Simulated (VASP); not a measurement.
# Sr2AlSbO6 (Fm-3m) in VASP: density of states with PBEsol

Aim: the density of states of Sr2AlSbO6 with PBEsol.

All numbers are computed with VASP 6.6.1; they aren't measurements. Logs are shortened: lines on timing, memory, paths and dates and some standing lists are left out, and cuts for length are marked.

## (1) Starting point

It takes space group Fm-3m (No. 225, cubic). Conventional cell: a = 7.857 Å, b = 7.857 Å, c = 7.857 Å, α = 90.00°, β = 90.00°, γ = 90.00°. Sr (site symmetry -43m) has 12 O at 2.78 Å as nearest neighbours. Around Al (site symmetry m-3m) lie 6 O at 1.93 Å. Sb (site symmetry m-3m) has 6 O at 2.00 Å as nearest neighbours. O (site symmetry 4mm) is surrounded by 1 Al at 1.93 Å and 1 Sb at 2.00 Å.

The cell comes from a database or a generator and needn't be the stable form of this composition.

## (2) Density of states, PBEsol

Contents of POSCAR:

```
Sr2AlSbO6
1.0
    0.0000000000      3.9286380000      3.9286380000
    3.9286380000      0.0000000000      3.9286380000
    3.9286380000      3.9286380000      0.0000000000
Sr Al Sb O
2 1 1 6
Direct
    0.2500000000      0.2500000000      0.2500000000
    0.7500000000      0.7500000000      0.7500000000
    0.0000000000      0.0000000000      0.0000000000
    0.5000000000      0.5000000000      0.5000000000
    0.7539170000      0.2460830000      0.2460830000
    0.2460830000      0.7539170000      0.7539170000
    0.2460830000      0.7539170000      0.2460830000
    0.7539170000      0.2460830000      0.7539170000
    0.2460830000      0.2460830000      0.7539170000
    0.7539170000      0.7539170000      0.2460830000
```

Contents of INCAR.step1:

```
SYSTEM = Sr2AlSbO6
PREC = Accurate ; ENCUT = 520
EDIFF = 1E-6 ; ISMEAR = 0
SIGMA = 0.01 ; LREAL = .False.
LASPH = .True. ; NELM = 100
ALGO = Normal ; ISIF = 2
LWAVE = .False. ; LCHARG = .True.
GGA = PS ; NBANDS = 43
```

Contents of KPOINTS.step1:

```
regular mesh
0
Gamma
  4 4 4
  0 0 0
```

Contents of INCAR.step2:

```
SYSTEM = Sr2AlSbO6
PREC = Accurate ; ENCUT = 520
EDIFF = 1E-6 ; ISMEAR = -5
SIGMA = 0.01 ; LREAL = .False.
LASPH = .True. ; NELM = 100
ALGO = Normal ; ISIF = 2
LWAVE = .False. ; LCHARG = .False.
GGA = PS ; LORBIT = 10
NBANDS = 43 ; NEDOS = 1001
ICHARG = 11
```

Contents of KPOINTS.step2:

```
regular mesh
0
Gamma
  6 6 6
  0 0 0
```

Potentials or basis: VASP PAW PBE potentials, release 64 (Sr_sv, Al, Sb, O).

Launch:

```
$ cat potpaw_PBE.64/Sr_sv/POTCAR potpaw_PBE.64/Al/POTCAR potpaw_PBE.64/Sb/POTCAR potpaw_PBE.64/O/POTCAR > POTCAR
$ cp INCAR.step1 INCAR
$ cp KPOINTS.step1 KPOINTS
$ mpirun -np 1 vasp_std > vasp.out
$ cp INCAR.step2 INCAR
$ cp KPOINTS.step2 KPOINTS
$ mpirun -np 1 vasp_std > vasp.out
```

OUTCAR:

```text
SYSTEM = Sr2AlSbO6
   PREC = Accurate
   ENCUT = 520
   EDIFF = 1E-6
   ISMEAR = -5
   LREAL = .False.
   LASPH = .True.
   NELM = 100
   ISIF = 2
   GGA = PS
   LORBIT = 10
   ICHARG = 11

 ion  position               nearest neighbor table
   1  0.250  0.250  0.250-   5 2.78   8 2.78  10 2.78   6 2.78   7 2.78  10 2.78   6 2.78   8 2.78
                             9 2.78   5 2.78   7 2.78   9 2.78   3 3.40   4 3.40   3 3.40   3 3.40
   2  0.750  0.750  0.750-   6 2.78   8 2.78  10 2.78   5 2.78   7 2.78  10 2.78   5 2.78   8 2.78
                             9 2.78   6 2.78   7 2.78   9 2.78   3 3.40   4 3.40   4 3.40   3 3.40
   3  0.000  0.000  0.000-   5 1.93   6 1.93   7 1.93   8 1.93   9 1.93  10 1.93   2 3.40   2 3.40
                             1 3.40   2 3.40   2 3.40   1 3.40   1 3.40   1 3.40
   4  0.500  0.500  0.500-   5 2.00   6 2.00   7 2.00   8 2.00   9 2.00  10 2.00   1 3.40   1 3.40
                             1 3.40   2 3.40   1 3.40   2 3.40   2 3.40   2 3.40
   5  0.754  0.246  0.246-   3 1.93   4 2.00   1 2.78   2 2.78   2 2.78   1 2.78
   6  0.246  0.754  0.754-   3 1.93   4 2.00   2 2.78   2 2.78   1 2.78   1 2.78
   7  0.246  0.754  0.246-   3 1.93   4 2.00   1 2.78   2 2.78   2 2.78   1 2.78
   8  0.754  0.246  0.754-   3 1.93   4 2.00   2 2.78   2 2.78   1 2.78   1 2.78
   9  0.246  0.246  0.754-   3 1.93   4 2.00   1 2.78   2 2.78   2 2.78   1 2.78
  10  0.754  0.754  0.246-   3 1.93   4 2.00   2 2.78   2 2.78   1 2.78   1 2.78

  LATTYP: Found a face centered cubic cell.
 ALAT       =     7.8572760000

  Lattice vectors:

 A1 = (   0.0000000000,   3.9286380000,   3.9286380000)
 A2 = (   3.9286380000,   0.0000000000,   3.9286380000)
 A3 = (   3.9286380000,   3.9286380000,   0.0000000000)

Analysis of symmetry for initial positions (statically):
=====================================================================
 Subroutine PRICEL returns:
 Original cell was already a primitive cell.

 Routine SETGRP: Setting up the symmetry group for a
 face centered cubic supercell.

 Subroutine GETGRP returns: Found 48 space group operations
 (whereof 48 operations were pure point group operations)
 out of a pool of 48 trial point group operations.

The static configuration has the point symmetry O_h .

Analysis of symmetry for dynamics (positions and initial velocities):
=====================================================================
 Subroutine PRICEL returns:
 Original cell was already a primitive cell.

 Routine SETGRP: Setting up the symmetry group for a
 face centered cubic supercell.

 Subroutine GETGRP returns: Found 48 space group operations
 (whereof 48 operations were pure point group operations)
 out of a pool of 48 trial point group operations.

The dynamic configuration has the point symmetry O_h .

 Subroutine INISYM returns: Found 48 space group operations
 (whereof 48 operations are pure point group operations),
 and found     1 'primitive' translations

----------------------------------------------------------------------------------------

                                     Primitive cell

  volume of cell :     121.2707

  direct lattice vectors                    reciprocal lattice vectors
     0.000000000  3.928638000  3.928638000    -0.127270571  0.127270571  0.127270571
     3.928638000  0.000000000  3.928638000     0.127270571 -0.127270571  0.127270571
     3.928638000  3.928638000  0.000000000     0.127270571  0.127270571 -0.127270571

  length of vectors
     5.555933141  5.555933141  5.555933141     0.220439095  0.220439095  0.220439095

  position of ions in fractional coordinates (direct lattice)
     0.250000000  0.250000000  0.250000000
     0.750000000  0.750000000  0.750000000
     0.000000000  0.000000000  0.000000000
     0.500000000  0.500000000  0.500000000
     0.753917000  0.246083000  0.246083000
     0.246083000  0.753917000  0.753917000
     0.246083000  0.753917000  0.246083000
     0.753917000  0.246083000  0.753917000
     0.246083000  0.246083000  0.753917000
     0.753917000  0.753917000  0.246083000

  ion indices of the primitive-cell ions
   primitive index   ion index
                 1           1
                 2           2
                 3           3
                 4           4
                 5           5
[... 28 lines left out ...]

 Subroutine IBZKPT returns following result:
 ===========================================

 Found     16 irreducible k-points:

 Following reciprocal coordinates:
            Coordinates               Weight
  0.000000  0.000000  0.000000      1.000000
  0.166667  0.000000  0.000000      8.000000
  0.333333  0.000000  0.000000      8.000000
  0.500000  0.000000  0.000000      4.000000
  0.166667  0.166667  0.000000      6.000000
  0.333333  0.166667  0.000000     24.000000
[... 8 lines left out ...]
 -0.333333  0.333333  0.166667     24.000000
 -0.333333  0.500000  0.166667     12.000000
   k-points           NKPTS =     16   k-points in BZ     NKDIM =     16   number of bands    NBANDS=     43
   number of dos      NEDOS =   1001   number of ions     NIONS =     10
   total plane-waves  NPLWV =  74088
   dimension x,y,z NGX =    42 NGY =   42 NGZ =   42
   dimension x,y,z NGXF=    84 NGYF=   84 NGZF=   84
   ions per type =               2   1   1   6
   NGX,Y,Z   is equivalent  to a cutoff of  12.57, 12.57, 12.57 a.u.
   NGXF,Y,Z  is equivalent  to a cutoff of  25.13, 25.13, 25.13 a.u.
 SYSTEM =  Sr2AlSbO6
   PREC   = accura    normal or accurate (medium, high low for compatibility)
   ISTART =      0    job   : 0-new  1-cont  2-samecut
   ICHARG =     11    charge: 1-file 2-atom 10-const
   ISPIN  =      1    spin polarized calculation?
   LNONCOLLINEAR =      F non collinear calculations
   LSORBIT =      F    spin-orbit coupling
   LASPH  =      T    aspherical Exc in radial PAW
   ENCUT  =  520.0 eV  38.22 Ry    6.18 a.u.  10.33 10.33 10.33*2*pi/ulx,y,z
   NELM   =    100;   NELMIN=  2; NELMDL=  0     # of ELM steps
   EDIFF  = 0.1E-05   stopping-criterion for ELM
   LREAL  =      F    real-space projection
   EDIFFG = 0.1E-04   stopping-criterion for IOM
   NSW    =      0    number of steps for IOM
   IBRION =     -1    ionic relax: 0-MD 1-quasi-New 2-CG
   NFREE  =      0    steps in history (QN), initial steepest desc. (CG)
   ISIF   =      2    stress and relaxation
   ISYM   =      2    0-nonsym 1-usesym 2-fastsym
   POTIM  = 0.5000    time-step for ionic-motion
   TEBEG  =    0.0;   TEEND  =   0.0 temperature during run
   PSTRESS=    0.0 pullay stress
   NELECT =      64.0000    total number of electrons
   NUPDOWN=      -1.0000    fix difference up-down
   EMIN   =  10.00;   EMAX   =-10.00  energy-range for DOS
   EFERMI =   0.00;   METHOD = LEGACY
   ISMEAR =    -5;   SIGMA  =   0.01  broadening in eV -4-tet -1-fermi 0-gaus
   EFERMI_NEDOS =   21; number of points for ismear=-14 and -15
   IALGO  =     38    algorithm
   IMIX   =      4    mixing-type and parameters
     AMIX     =   0.40;   BMIX     =  1.00
     AMIX_MAG =   1.60;   BMIX_MAG =  1.00
  volume/ion in A,a.u.               =      12.13        81.84
  Fermi-wavevector in a.u.,A,eV,Ry     =   1.322968  2.500048 23.813535  1.750245
  Thomas-Fermi vector in A             =   2.452611
   LORBIT       =     10    0 simple, 1 ext, 2 COOP (PROOUT), +10 PAW based schemes
   GGA     = PS    functional components
   LHFCALC =     F    Hartree Fock is set to
   AEXX    =    0.0000 exact exchange contribution
   IVDW    =     0    specifies the selected vdW correction
   LEPSILON=     F    determine dielectric tensor
   LRPA    =     F    only Hartree local field effects (RPA)
 non-spin polarized calculation
 Fermi weights with tetrahedron method with Bloechl corrections
  energy-cutoff  :      520.00
  volume of cell :      121.27
 maximum number of plane-waves:      3290
 NGX is ok and might be reduce to    42

 number of electron      63.9999993 magnetization

 Free energy of the ion-electron system (eV)
  ---------------------------------------------------
  ext. energy  EPLUGINS =         0.00000000
  ---------------------------------------------------
  free energy    TOTEN  =       -69.65063370 eV

  energy without entropy =      -69.65063370  energy(sigma->0) =      -69.65063370

 E-fermi :   4.5431     XC(G=0): -11.3132

 val. band max:        4.5200964914   @ k =   0.0000   0.0000   0.0000
 cond. band min:       6.3333287145   @ k =   0.0000   0.0000   0.0000
 fundamental gap:      1.8132322231
 Fermi energy:         4.5431312883

 k-point     1 :       0.0000    0.0000    0.0000
  band No.  band energies     occupation
      1     -28.0766      2.00000
      2     -28.0157      2.00000
      3     -14.1893      2.00000
      4     -12.4434      2.00000
      5     -12.4434      2.00000
      6     -12.4434      2.00000
[... 725 lines left out ...]
     42      13.4394      0.00000
     43      13.6329      0.00000

------------------------ aborting loop because EDIFF is reached ----------------------------------------

  FORCE on cell =-STRESS in cart. coord.  units (eV):
  Direction    XX          YY          ZZ          XY          YZ          ZX
  --------------------------------------------------------------------------------------
  -------------------------------------------------------------------------------------
  Total       -3.8597615     -3.8597615     -3.8597615      0.0000000      0.0000000      0.0000000
  in kB      -50.9935231    -50.9935231    -50.9935231      0.0000000      0.0000000      0.0000000
  external PRESSURE =     -50.9935231 kB  Pullay stress =       0.0000000 kB

 VOLUME and BASIS-vectors are now :
 -----------------------------------------------------------------------------
  energy-cutoff  :      520.00
  volume of cell :      121.27
      direct lattice vectors                 reciprocal lattice vectors
     0.000000000  3.928638000  3.928638000    -0.127270571  0.127270571  0.127270571
     3.928638000  0.000000000  3.928638000     0.127270571 -0.127270571  0.127270571
     3.928638000  3.928638000  0.000000000     0.127270571  0.127270571 -0.127270571

 POSITION                                       TOTAL-FORCE (eV/Angst)
 -----------------------------------------------------------------------------------
      1.96432      1.96432      1.96432        -0.000000      0.000000     -0.000000
      5.89296      5.89296      5.89296        -0.000000     -0.000000     -0.000000
      0.00000      0.00000      0.00000        -0.000000     -0.000000     -0.000000
      3.92864      3.92864      3.92864        -0.000000      0.000000     -0.000000
      1.93354      3.92864      3.92864         0.044878      0.000000     -0.000000
      5.92373      3.92864      3.92864        -0.044878      0.000000     -0.000000
      3.92864      1.93354      3.92864         0.000000      0.044878     -0.000000
      3.92864      5.92373      3.92864         0.000000     -0.044878     -0.000000
      3.92864      3.92864      1.93354         0.000000      0.000000      0.044878
      3.92864      3.92864      5.92373         0.000000      0.000000     -0.044878
 -----------------------------------------------------------------------------------
    total drift:                                0.000000      0.000000      0.000000

  FREE ENERGIE OF THE ION-ELECTRON SYSTEM (eV)
  ---------------------------------------------------
  free  energy   TOTEN  =       -69.6506337002 eV

  energy  without entropy=      -69.6506337002  energy(sigma->0) =      -69.65063370

 total charge

# of ion       s       p       d       tot
------------------------------------------
    1        1.997   5.760   0.204   7.961
    2        1.997   5.760   0.204   7.961
    3        0.284   0.350   0.000   0.634
    4        0.909   1.064   0.305   2.278
    5        1.551   3.499   0.000   5.050
    6        1.551   3.499   0.000   5.050
    7        1.551   3.499   0.000   5.050
    8        1.551   3.499   0.000   5.050
    9        1.551   3.499   0.000   5.050
   10        1.551   3.499   0.000   5.050
--------------------------------------------------
tot         14.491  33.928   0.712  49.132
```

Wall time 2.1 min (1 thread of AMD EPYC 7R13 (Zen 3), shared host); peak memory 0.25 GiB.

Results:

```
Valence electrons inside the program's atomic spheres : Sr 7.96; Al 0.63; Sb 2.28; O 5.05
```

States per cell in windows of 1 eV (zero at the valence-band top; states under -8 eV left out):
```
from (eV)  total  O5_p  O6_p  O7_p  O8_p  O9_p  O10_p
     -8.0   0.00  0.00  0.00  0.00  0.00  0.00   0.00
     -7.0   1.48  0.11  0.11  0.11  0.11  0.11   0.11
     -6.0   2.42  0.19  0.19  0.19  0.19  0.19   0.19
     -5.0   2.17  0.18  0.18  0.18  0.18  0.18   0.18
     -4.0   4.60  0.41  0.41  0.41  0.41  0.41   0.41
     -3.0   7.79  0.75  0.75  0.75  0.75  0.75   0.75
     -2.0   9.59  1.04  1.04  1.04  1.04  1.04   1.04
     -1.0   5.94  0.71  0.71  0.71  0.71  0.71   0.71
      0.0   0.00  0.00  0.00  0.00  0.00  0.00   0.00
      1.0   0.00  0.00  0.00  0.00  0.00  0.00   0.00
      2.0   0.17  0.01  0.01  0.01  0.01  0.01   0.01
      3.0   0.73  0.04  0.04  0.04  0.04  0.04   0.04
      4.0   1.10  0.08  0.08  0.08  0.08  0.08   0.08
      5.0   0.38  0.00  0.00  0.00  0.00  0.00   0.00
      6.0   3.70  0.05  0.05  0.05  0.05  0.05   0.05
      7.0   7.67  0.13  0.13  0.13  0.13  0.13   0.13
```

Caveat: the PAW data sets were made with another functional, which shifts forces and pressure a little. The run has no spin-orbit coupling, so splittings on Sb are missing.
